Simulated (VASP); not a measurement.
# Settings for MnO₂: DFT+U run

MnO₂, R-3m (no. 166), 6 atoms in the cell. PBE, DFT+U; PAW potentials Mn_pv, O (PBE set). VASP 6.6.1.

Wanted: pressure within 0.5 GPa; gap within 0.02 eV; site moments within 0.02 μB; forces within 0.01 eV/Å.

U: 5 eV on Mn d; Moments started: antiparallel; LDAUTYPE: 2.

POSCAR:
```
MnO2
1.0
    2.8568696788      0.0000000000      0.0000000000
   -1.4284348394     -0.8247072390     -4.5839315268
    0.0000000000      4.9482434342      0.0000000000
Mn O
2 4
Direct
    0.0000000000      0.0000000000      0.0000000000
    0.5000000000      0.0000000000      0.5000000000
    0.8965467350      0.7930934700      0.6321822450
    0.3965467350      0.7930934700      0.1321822450
    0.6034532650      0.2069065300      0.8678177550
    0.1034532650      0.2069065300      0.3678177550
```

The series start from LMAXMIX: 4; Density mixing: linear for magnets; Electronic algorithm: Normal; Aspherical terms in the spheres: true; k-point spacing (1/Å): 0.35; Cutoff (eV): 430; Precision mode: Accurate. Each series keeps the choices made before it, and each single choice may use up half of a tolerance.

## LMAXMIX

| LMAXMIX | Pressure (GPa) | Gap (eV) | Site moments, largest deviation (μB) | Forces, largest deviation (eV/Å) | SCF iterations | Time (s) |
|---|---|---|---|---|---|---|
| 4 | 8.80 | 2.080 | 0.000 | 0.000 | 19 | 80 |
| 2 | 8.86 | 2.081 | 0.000 | 0.001 | 18 | 71 |

Chosen: 4; no other choice that stays within half of the tolerance saves 30 % of the time.

## Density mixing

| Density mixing | Pressure (GPa) | Gap (eV) | Site moments, largest deviation (μB) | Forces, largest deviation (eV/Å) | SCF iterations | Time (s) |
|---|---|---|---|---|---|---|
| linear for magnets | 8.80 | 2.080 | 0.000 | 0.000 | 19 | 80 |
| default | 8.90 | 2.080 | 0.000 | 0.000 | 17 | 65 |
| AMIX 0.2, AMIX_MAG 0.8 | 8.80 | 2.080 | 0.000 | 0.000 | 20 | 67 |

Chosen: linear for magnets.

## Electronic algorithm

| Electronic algorithm | Pressure (GPa) | Gap (eV) | Site moments, largest deviation (μB) | Forces, largest deviation (eV/Å) | SCF iterations |
|---|---|---|---|---|---|
| Normal | 8.80 | 2.080 | 0.000 | 0.000 | 19 |
| Fast | 8.78 | 2.080 | 0.000 | 0.000 | 17 |
| All | 8.82 | 2.080 | 0.000 | 0.000 | 25 |
| Damped | 8.82 | 2.080 | 0.001 | 0.001 | 33 |

Chosen: Normal.

## Aspherical terms in the spheres

| Aspherical terms in the spheres | Pressure (GPa) | Gap (eV) | Site moments, largest deviation (μB) | Forces, largest deviation (eV/Å) | SCF iterations | Time (s) |
|---|---|---|---|---|---|---|
| true | 8.80 | 2.080 | 0.000 | 0.000 | 19 | 80 |
| false | 9.45 | 1.993 | 0.037 | 0.031 | 17 | 64 |

Chosen: true.

## k-point spacing (1/Å)

| k-point spacing (1/Å) | Pressure (GPa) | Gap (eV) | Site moments, largest deviation (μB) | Forces, largest deviation (eV/Å) | SCF iterations | Time (s) |
|---|---|---|---|---|---|---|
| 0.6 | 8.86 | 2.152 | 0.001 | 0.002 | 19 | 26 |
| 0.45 | 8.79 | 2.128 | 0.000 | 0.000 | 19 | 42 |
| 0.35 | 8.80 | 2.080 | 0.000 | 0.000 | 19 | 80 |
| 0.27 | 8.81 | 2.134 | 0.000 | 0.000 | 19 | 133 |
| 0.2 (reference) | 8.79 | 2.098 | 0.000 | 0.000 | 19 | 295 |

Chosen: 0.2; the next looser run is off by more than half of the tolerance, so convergence isn't shown beyond this value.

## Cutoff (eV)

| Cutoff (eV) | Pressure (GPa) | Gap (eV) | Site moments, largest deviation (μB) | Forces, largest deviation (eV/Å) | SCF iterations |
|---|---|---|---|---|---|
| 300 | -34.40 | 2.131 | 0.010 | 0.068 | 17 |
| 360 | -3.55 | 2.111 | 0.003 | 0.057 | 17 |
| 430 | 8.79 | 2.098 | 0.000 | 0.008 | 19 |
| 520 | 11.92 | 2.097 | 0.000 | 0.012 | 19 |
| 700 (reference) | 11.71 | 2.099 | 0.000 | 0.000 | 17 |

Chosen: 700; the next looser run is off by more than half of the tolerance, so convergence isn't shown beyond this value.

## Precision mode

| Precision mode | Pressure (GPa) | Gap (eV) | Site moments, largest deviation (μB) | Forces, largest deviation (eV/Å) | SCF iterations | Time (s) |
|---|---|---|---|---|---|---|
| Accurate | 11.71 | 2.099 | 0.000 | 0.000 | 17 | 512 |
| Normal | 11.72 | 2.099 | 0.000 | 0.000 | 17 | 240 |

Chosen: Normal, the fastest of those that stay within half of the tolerance.

## All choices together

| Input | Pressure (GPa) | Gap (eV) | Site moments, largest deviation (μB) | Forces, largest deviation (eV/Å) |
|---|---|---|---|---|
| U tags alone: default cutoff, precision, mixing, smearing and parallel starting moments (naive) | 6.75 | 1.646 | 6.406 | 0.038 |
| chosen settings | 11.72 | 2.099 | 0.000 | 0.000 |
| reference settings throughout | 11.71 | 2.099 | 0.000 | 0.000 |

The chosen settings stay within the tolerance of the reference run, but the reference itself isn't shown to be converged in: k-point spacing (1/Å), Cutoff (eV).

Values of the reference run: Site moments: 3.123, -3.123, 0.034, -0.034, -0.034, 0.034 μB.

## The input

INCAR:
```
SYSTEM = MnO2
PREC = Normal ; ENCUT = 700
EDIFF = 1E-6 ; NELM = 200
ALGO = Normal ; ISMEAR = 0
SIGMA = 0.05 ; LREAL = .False.
LASPH = .True. ; LMAXMIX = 4
LORBIT = 11 ; LWAVE = .False.
LCHARG = .False. ; GGA = PE
ISPIN = 2 ; MAGMOM = 5 -5 0 0 0 0
ISIF = 2 ; AMIX = 0.2
BMIX = 1E-4 ; AMIX_MAG = 0.8
BMIX_MAG = 1E-4 ; LDAU = .True.
LDAUTYPE = 2 ; LDAUL = 2 -1
LDAUU = 5 0 ; LDAUJ = 0 0
LDAUPRINT = 1
```

KPOINTS:
```
Automatic mesh
0
Gamma
  12 7 7
  0 0 0
```

Commands:
```
cat potpaw_PBE.64/Mn_pv/POTCAR potpaw_PBE.64/O/POTCAR > POTCAR
mpirun -np 4 vasp_std > vasp.out
```

Limits: The series keep one set of starting moments.

The chosen input took VASP 6.6.1 240 s on 4 cores (Intel Xeon Platinum 8175M @ 2.50GHz (Skylake/Cascade Lake)), a shared host.

## An input that fails: U typed against the POSCAR's order of elements

It runs to its end, but against the unchanged starting input it is off by 7.04 GPa in the pressure, 0.881 eV in the gap, 0.436 μB in the site moments, 0.390 eV/Å in the forces.

Changes against the starting input:
```
- NELM = 200
- LDAUL = 2 -1
- LDAUU = 5 0
+ NELM = 60
+ LDAUL = -1 2
+ LDAUU = 0 5
```
